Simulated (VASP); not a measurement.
# TiPd (Pmmm) in VASP: further runs

The runs below take TiPd through single point, with PBEsol.

All numbers are computed with VASP 6.6.1; they aren't measurements. Logs are shortened: lines on timing, memory, paths and dates and some standing lists are left out, and cuts for length are marked.

## Step 1: The cell of the first run

It takes space group Pmmm (No. 47, orthorhombic). The conventional cell has a = 3.061 Å, b = 3.180 Å, c = 3.299 Å, α = 90.00°, β = 90.00°, γ = 90.00°. Ti (site symmetry mmm) has 8 Pd at 2.76 Å and 6 Ti at 3.06 to 3.30 Å within 3.6 Å. Pd (site symmetry mmm) has 8 Ti at 2.76 Å and 6 Pd at 3.06 to 3.30 Å within 3.6 Å.

## Step 2: Single point, PBEsol (strain +0.0375 x Voigt [1, -1, 0, 0, 0, 0])

INCAR

```
ALGO     = Fast           # electronic algorithm
EDIFF    = 1E-6           # SCF threshold, eV
ENCUT    = 520            # plane-wave cutoff, eV
GGA      = PS             # functional
ISIF     = 2              # what is computed and relaxed
ISMEAR   = 0              # smearing method
LASPH    = True           # aspherical terms in the spheres
LCHARG   = True           # write CHGCAR
LELF     = True           # ELF
LREAL    = False          # projectors in reciprocal space
LVHAR    = True         
LWAVE    = False          # write WAVECAR
NBANDS   = 18             # bands
NELM     = 60             # most SCF steps
PREC     = Accurate       # precision mode
SIGMA    = 0.15           # smearing width, eV
```

KPOINTS

```
k-points
0
Gamma
  16 16 16
```

POSCAR

```
TiPd
1.0
    3.2992500000      0.0000000000      0.0000000000
    0.0000000000      3.0607500000      0.0000000000
    0.0000000000      0.0000000000      3.1800000000
Ti Pd
1 1
Direct
    0.5000000000      0.5000000000      0.5000000000
    0.0000000000      0.0000000000      0.0000000000
```

Potentials or basis: VASP PAW PBE potentials, release 64 (Ti_sv, Pd).

Started as:

```
$ cat potpaw_PBE.64/Ti_sv/POTCAR potpaw_PBE.64/Pd/POTCAR > POTCAR
$ mpirun -np 1 vasp_std > vasp.out
```

OUTCAR:

```text
EDIFF = 1E-6
   ENCUT = 520
   GGA = PS
   ISIF = 2
   ISMEAR = 0
   LASPH = True
   LREAL = False
   NELM = 60
   PREC = Accurate

 ion  position               nearest neighbor table
   1  0.500  0.500  0.500-   2 2.76   2 2.76   2 2.76   2 2.76   2 2.76   2 2.76   2 2.76   2 2.76

   2  0.000  0.000  0.000-   1 2.76   1 2.76   1 2.76   1 2.76   1 2.76   1 2.76   1 2.76   1 2.76

  LATTYP: Found a simple orthorhombic cell.
 ALAT       =     3.0607500000
 B/A-ratio  =     1.0389610390
 C/A-ratio  =     1.0779220779

  Lattice vectors:

 A1 = (   0.0000000000,   3.0607500000,   0.0000000000)
 A2 = (   0.0000000000,   0.0000000000,   3.1800000000)
 A3 = (   3.2992500000,   0.0000000000,   0.0000000000)

Analysis of symmetry for initial positions (statically):
=====================================================================
 Subroutine PRICEL returns:
 Original cell was already a primitive cell.

 Routine SETGRP: Setting up the symmetry group for a
 simple orthorhombic supercell.

 Subroutine GETGRP returns: Found  8 space group operations
 (whereof  8 operations were pure point group operations)
 out of a pool of  8 trial point group operations.

The static configuration has the point symmetry D_2h.

Analysis of symmetry for dynamics (positions and initial velocities):
=====================================================================
 Subroutine PRICEL returns:
 Original cell was already a primitive cell.

 Routine SETGRP: Setting up the symmetry group for a
 simple orthorhombic supercell.

 Subroutine GETGRP returns: Found  8 space group operations
 (whereof  8 operations were pure point group operations)
 out of a pool of  8 trial point group operations.

The dynamic configuration has the point symmetry D_2h.

 Subroutine INISYM returns: Found  8 space group operations
 (whereof  8 operations are pure point group operations),
 and found     1 'primitive' translations

----------------------------------------------------------------------------------------

                                     Primitive cell

  volume of cell :      32.1122

  direct lattice vectors                    reciprocal lattice vectors
     3.299250000  0.000000000  0.000000000     0.303099189  0.000000000  0.000000000
     0.000000000  3.060750000  0.000000000     0.000000000  0.326717308  0.000000000
     0.000000000  0.000000000  3.180000000     0.000000000  0.000000000  0.314465409

  length of vectors
     3.299250000  3.060750000  3.180000000     0.303099189  0.326717308  0.314465409

  position of ions in fractional coordinates (direct lattice)
     0.500000000  0.500000000  0.500000000
     0.000000000  0.000000000  0.000000000

  ion indices of the primitive-cell ions
   primitive index   ion index
                 1           1
                 2           2

----------------------------------------------------------------------------------------

 KPOINTS: k-points

Automatic generation of k-mesh.
 Grid dimensions read from file:
 generate k-points for:   16   16   16

 Generating k-lattice:

  Cartesian coordinates                     Fractional coordinates (reciprocal lattice)
     0.018943699  0.000000000  0.000000000     0.062500000  0.000000000  0.000000000
     0.000000000  0.020419832  0.000000000     0.000000000  0.062500000  0.000000000
     0.000000000  0.000000000  0.019654088     0.000000000  0.000000000  0.062500000

  Length of vectors
     0.018943699  0.020419832  0.019654088

  Shift w.r.t. Gamma in fractional coordinates (k-lattice)
     0.000000000  0.000000000  0.000000000

 Subroutine IBZKPT returns following result:
 ===========================================

 Found    729 irreducible k-points:

 Following reciprocal coordinates:
            Coordinates               Weight
  0.000000  0.000000  0.000000      1.000000
  0.062500  0.000000  0.000000      2.000000
  0.125000  0.000000  0.000000      2.000000
  0.187500  0.000000  0.000000      2.000000
  0.250000  0.000000  0.000000      2.000000
  0.312500  0.000000  0.000000      2.000000
[... 16 lines left out ...]
  0.250000  0.125000  0.000000      4.000000
  0.312500  0.125000  0.000000      4.000000
 [... further k-points ...]
   k-points           NKPTS =    729   k-points in BZ     NKDIM =    729   number of bands    NBANDS=     18
   number of dos      NEDOS =    301   number of ions     NIONS =      2
   total plane-waves  NPLWV =  16128
   dimension x,y,z NGX =    28 NGY =   24 NGZ =   24
   dimension x,y,z NGXF=    56 NGYF=   48 NGZF=   48
   ions per type =               1   1
   NGX,Y,Z   is equivalent  to a cutoff of  14.11, 13.04, 12.55 a.u.
   NGXF,Y,Z  is equivalent  to a cutoff of  28.22, 26.07, 25.09 a.u.
 SYSTEM =  unknown system
   PREC   = accura    normal or accurate (medium, high low for compatibility)
   ISTART =      0    job   : 0-new  1-cont  2-samecut
   ICHARG =      2    charge: 1-file 2-atom 10-const
   ISPIN  =      1    spin polarized calculation?
[... 95 lines left out ...]
     17      18.0724      0.00000
     18      19.1886      0.00000

 k-point     4 :       0.1875    0.0000    0.0000
  band No.  band energies     occupation
      1     -47.7876      2.00000
      2     -24.1268      2.00000
      3     -24.0500      2.00000
      4     -23.9656      2.00000
      5       2.7468      2.00000
      6       4.6240      2.00000
[... 10 lines left out ...]
     17      18.7934      0.00000
     18      19.8671      0.00000

 k-point     5 :       0.2500    0.0000    0.0000
  band No.  band energies     occupation
      1     -47.7857      2.00000
      2     -24.1488      2.00000
      3     -24.0491      2.00000
      4     -23.9647      2.00000
      5       3.1533      2.00000
      6       4.7589      2.00000
[... 10 lines left out ...]
     17      19.6823      0.00000
     18      20.7225      0.00000

 k-point     6 :       0.3125    0.0000    0.0000
  band No.  band energies     occupation
      1     -47.7838      2.00000
      2     -24.1709      2.00000
      3     -24.0483      2.00000
      4     -23.9638      2.00000
      5       3.6164      2.00000
      6       4.9075      2.00000
[... 10 lines left out ...]
     17      20.6865      0.00000
     18      21.7053      0.00000

 k-point     7 :       0.3750    0.0000    0.0000
  band No.  band energies     occupation
      1     -47.7823      2.00000
      2     -24.1895      2.00000
      3     -24.0476      2.00000
      4     -23.9630      2.00000
      5       4.0628      2.00000
      6       5.0480      2.00000
[... 10 lines left out ...]
     17      21.7631      0.00000
     18      22.7712      0.00000

 k-point     8 :       0.4375    0.0000    0.0000
  band No.  band energies     occupation
      1     -47.7812      2.00000
      2     -24.2018      2.00000
      3     -24.0471      2.00000
      4     -23.9624      2.00000
      5       4.3847      2.00000
      6       5.1519      2.00000
[... 10 lines left out ...]
     17      22.8571      0.00000
     18      23.8601      0.00000
[... 229 lines left out ...]
     17      17.2558      0.00000
     18      18.1638      0.00000

 k-point    20 :       0.0625    0.1250    0.0000
  band No.  band energies     occupation
      1     -47.7868      2.00000
      2     -24.0929      2.00000
      3     -24.0487      2.00000
      4     -24.0007      2.00000
      5       2.5442      2.00000
      6       4.5322      2.00000
[... 10 lines left out ...]
     17      17.4256      0.00000
     18      18.2991      0.00000

 k-point    21 :       0.1250    0.1250    0.0000
  band No.  band energies     occupation
      1     -47.7858      2.00000
      2     -24.1053      2.00000
      3     -24.0482      2.00000
      4     -23.9999      2.00000
      5       2.7277      2.00000
      6       4.6189      2.00000
[... 10 lines left out ...]
     17      17.8234      0.00000
     18      18.6905      0.00000

 k-point    22 :       0.1875    0.1250    0.0000
  band No.  band energies     occupation
      1     -47.7843      2.00000
      2     -24.1236      2.00000
      3     -24.0473      2.00000
      4     -23.9987      2.00000
      5       3.0207      2.00000
      6       4.7345      2.00000
[... 10 lines left out ...]
     17      18.4110      0.00000
     18      19.3011      0.00000

 k-point    23 :       0.2500    0.1250    0.0000
  band No.  band energies     occupation
      1     -47.7825      2.00000
      2     -24.1452      2.00000
      3     -24.0463      2.00000
      4     -23.9973      2.00000
      5       3.4003      2.00000
      6       4.8623      2.00000
[... 10 lines left out ...]
     17      19.1248      0.00000
     18      20.0867      0.00000

 k-point    24 :       0.3125    0.1250    0.0000
  band No.  band energies     occupation
      1     -47.7807      2.00000
      2     -24.1667      2.00000
      3     -24.0453      2.00000
      4     -23.9959      2.00000
      5       3.8266      2.00000
      6       4.9964      2.00000
[... 10 lines left out ...]
     17      19.9069      0.00000
     18      21.0051      0.00000

 [... further k-points ...]

------------------------ aborting loop because EDIFF is reached ----------------------------------------

  FORCE on cell =-STRESS in cart. coord.  units (eV):
  Direction    XX          YY          ZZ          XY          YZ          ZX
  --------------------------------------------------------------------------------------
  -------------------------------------------------------------------------------------
  Total       -1.2304321     -1.6528681     -1.3586268      0.0000000      0.0000000      0.0000000
  in kB      -61.3900550    -82.4666938    -67.7860847      0.0000000      0.0000000      0.0000000
  external PRESSURE =     -70.5476112 kB  Pullay stress =       0.0000000 kB

 VOLUME and BASIS-vectors are now :
 -----------------------------------------------------------------------------
  energy-cutoff  :      520.00
  volume of cell :       32.11
      direct lattice vectors                 reciprocal lattice vectors
     3.299250000  0.000000000  0.000000000     0.303099189  0.000000000  0.000000000
     0.000000000  3.060750000  0.000000000     0.000000000  0.326717308  0.000000000
     0.000000000  0.000000000  3.180000000     0.000000000  0.000000000  0.314465409

 POSITION                                       TOTAL-FORCE (eV/Angst)
 -----------------------------------------------------------------------------------
      1.64962      1.53038      1.59000         0.000000      0.000000      0.000000
      0.00000      0.00000      0.00000         0.000000      0.000000      0.000000
 -----------------------------------------------------------------------------------
    total drift:                                0.000000      0.000000      0.000000

  FREE ENERGIE OF THE ION-ELECTRON SYSTEM (eV)
  ---------------------------------------------------
  free  energy   TOTEN  =       -15.2509848630 eV

  energy  without entropy=      -15.2153201082  energy(sigma->0) =      -15.23315249
```

Run time: 11 min. Hardware: 1 thread of Intel Xeon Platinum 8259CL at 2.50GHz (Skylake/Cascade Lake), shared host; peak memory 0.52 GiB.

Results:

- Free energy: -15.2510 eV
- Pressure: -7.1 GPa
- Band gap on the k mesh: zero (bands 11 and 12 overlap by 2.25 eV)

Stress tensor (GPa, compression positive):
```
-6.14  0.00  0.00
 0.00 -8.25  0.00
 0.00  0.00 -6.78
```

Caveat: the cell differs from its parent crystal (strain +0.0375 x Voigt [1, -1, 0, 0, 0, 0]); the cell stands under tension; the PAW data sets were made with another functional, which shifts forces and pressure a little.

## Step 3: Single point, PBEsol (strain +0.0250 x Voigt [1, -1, 0, 0, 0, 0])

INCAR

```
SYSTEM = TiPd
PREC = Accurate
ENCUT = 520
EDIFF = 1E-7
ISMEAR = 0
SIGMA = 0.15
LREAL = .False.
LASPH = .True.
NELM = 80
ALGO = Fast
ISIF = 2
LWAVE = .False.
LCHARG = .False.
GGA = PS
NBANDS = 18
```

KPOINTS

```
regular mesh
0
Gamma
  16 16 16
  0 0 0
```

POSCAR

```
TiPd
1.0
    3.2595000000      0.0000000000      0.0000000000
    0.0000000000      3.1005000000      0.0000000000
    0.0000000000      0.0000000000      3.1800000000
Ti Pd
1 1
Direct
    0.5000000000      0.5000000000      0.5000000000
    0.0000000000      0.0000000000      0.0000000000
```

Potentials or basis: VASP PAW PBE potentials, release 64 (Ti_sv, Pd).

Started as:

```
$ cat potpaw_PBE.64/Ti_sv/POTCAR potpaw_PBE.64/Pd/POTCAR > POTCAR
$ mpirun -np 1 vasp_std > vasp.out
```

Wall time 9.4 min (1 thread of Intel Xeon Platinum 8259CL at 2.50GHz (Skylake/Cascade Lake), shared host); peak memory 0.52 GiB.

It converged, with:

| Property | Result |
| --- | --- |
| Free energy | -15.2452 eV |
| Pressure | -7.0 GPa |
| Band gap on the k mesh | zero (bands 11 and 12 overlap by 2.21 eV) |

Stress tensor (GPa, compression positive):
```
-6.35  0.00  0.00
 0.00 -7.95  0.00
 0.00  0.00 -6.83
```

Levels at points of the mesh, in eV from the Fermi level:
```csv
k point,band 7,band 8,band 9,band 10,band 11,band 12,band 13,band 14,band 15,band 16
"(0.00, 0.00, 0.00)",-5.07,-3.12,-2.98,-2.87,0.31,0.57,2.11,2.13,2.14,7.20
"(0.50, 0.00, 0.00)",-3.61,-3.28,-3.17,-2.54,-0.91,-0.87,0.39,0.58,1.61,2.58
"(0.00, 0.50, 0.00)",-3.44,-3.36,-3.34,-2.67,-0.78,-0.24,0.17,0.34,1.45,3.16
"(0.50, 0.50, 0.00)",-3.95,-3.89,-1.96,-0.67,0.44,0.50,0.85,2.10,2.19,2.28
"(0.00, 0.00, 0.50)",-3.49,-3.40,-3.19,-2.60,-0.85,-0.57,0.19,0.56,1.54,2.86
"(0.50, 0.00, 0.50)",-3.77,-3.74,-2.01,-0.90,0.28,0.30,0.66,2.15,2.16,2.19
"(0.00, 0.50, 0.50)",-4.10,-4.06,-1.84,-0.53,0.62,0.66,1.07,2.12,2.17,2.37
"(0.50, 0.50, 0.50)",-4.27,-1.96,-1.79,-1.75,-1.67,-1.59,2.22,2.42,6.74,8.04
```

Caveat: the cell differs from its parent crystal (strain +0.0250 x Voigt [1, -1, 0, 0, 0, 0]); the cell stands under tension; the PAW data sets were made with another functional, which shifts forces and pressure a little.

## Step 4: Single point, PBEsol (strain +0.0125 x Voigt [1, -1, 0, 0, 0, 0])

INCAR

```
SYSTEM = TiPd
PREC = Accurate ; ENCUT = 520
EDIFF = 1E-6 ; ISMEAR = 0
SIGMA = 0.15 ; LREAL = .False.
LASPH = .True. ; NELM = 60
ALGO = Fast ; ISIF = 2
LWAVE = .False. ; LCHARG = .False.
GGA = PS ; NBANDS = 18
```

KPOINTS

```
Automatic mesh
0
Gamma
  16 16 16
  0 0 0
```

POSCAR

```
TiPd
1.0
    3.2197500000      0.0000000000      0.0000000000
    0.0000000000      3.1402500000      0.0000000000
    0.0000000000      0.0000000000      3.1800000000
Ti Pd
1 1
Direct
    0.5000000000      0.5000000000      0.5000000000
    0.0000000000      0.0000000000      0.0000000000
```

Started as:

```
$ cat potpaw_PBE.64/Ti_sv/POTCAR potpaw_PBE.64/Pd/POTCAR > POTCAR
$ mpirun -np 1 vasp_std > vasp.out
```

It took 7.9 min on 1 thread of Intel Xeon Platinum 8259CL at 2.50GHz (Skylake/Cascade Lake), shared host; peak memory 0.52 GiB.

The run converged. Its results:

```
Free energy            : -15.2413 eV
Pressure               : -7.0 GPa
Band gap on the k mesh : zero (bands 11 and 12 overlap by 2.18 eV)
```

Stress tensor (GPa, compression positive):
```
-6.59  0.00  0.00
 0.00 -7.54  0.00
 0.00  0.00 -6.95
```

Levels at points of the mesh, in eV from the Fermi level:
```
           k point  band 7  band 8  band 9  band 10  band 11  band 12  band 13  band 14  band 15  band 16
(0.00, 0.00, 0.00)   -5.08   -3.06   -2.99    -2.94     0.38     0.51     2.11     2.12     2.12     7.55
(0.50, 0.00, 0.00)   -3.55   -3.29   -3.23    -2.58    -0.88    -0.72     0.37     0.47     1.56     2.71
(0.00, 0.50, 0.00)   -3.43   -3.37   -3.32    -2.64    -0.82    -0.41     0.26     0.35     1.48     3.00
(0.50, 0.50, 0.00)   -3.94   -3.91   -1.93    -0.71     0.45     0.48     0.86     2.13     2.17     2.26
(0.00, 0.00, 0.50)   -3.49   -3.35   -3.25    -2.61    -0.85    -0.57     0.27     0.46     1.52     2.85
(0.50, 0.00, 0.50)   -3.85   -3.83   -1.96    -0.82     0.37     0.38     0.76     2.14     2.16     2.20
(0.00, 0.50, 0.50)   -4.01   -4.00   -1.88    -0.63     0.54     0.56     0.97     2.13     2.15     2.30
(0.50, 0.50, 0.50)   -4.31   -1.91   -1.83    -1.72    -1.68    -1.64     2.26     2.36     6.72     8.09
```

Caveat: the cell differs from its parent crystal (strain +0.0125 x Voigt [1, -1, 0, 0, 0, 0]); the cell stands under tension; the PAW data sets were made with another functional, which shifts forces and pressure a little.

## Step 5: The runs side by side

```tsv
cell	further INCAR settings	gap on the mesh (eV)	pressure (GPa)
a = 3.299, b = 3.061, c = 3.180 Å, 2 atoms	ALGO = Fast; EDIFF = 1e-06; NBANDS = 18	none	-7.1
a = 3.260, b = 3.100, c = 3.180 Å, 2 atoms	ALGO = Fast; EDIFF = 1e-07; NBANDS = 18	none	-7.0
a = 3.220, b = 3.140, c = 3.180 Å, 2 atoms	ALGO = Fast; EDIFF = 1e-06; NBANDS = 18	none	-7.0
```

Alike in all rows: task single point; level PBEsol; potentials or basis VASP PAW PBE potentials, release 64 (Ti_sv, Pd); no spin polarisation; k mesh 16 × 16 × 16; cutoff (eV) 520; smearing gaussian 0.15 eV.

Caveats: the cell stands under tension; the PAW data sets were made with another functional, which shifts forces and pressure a little.

Total energies depend on the potentials used, so only differences within one code and one set of settings carry meaning.
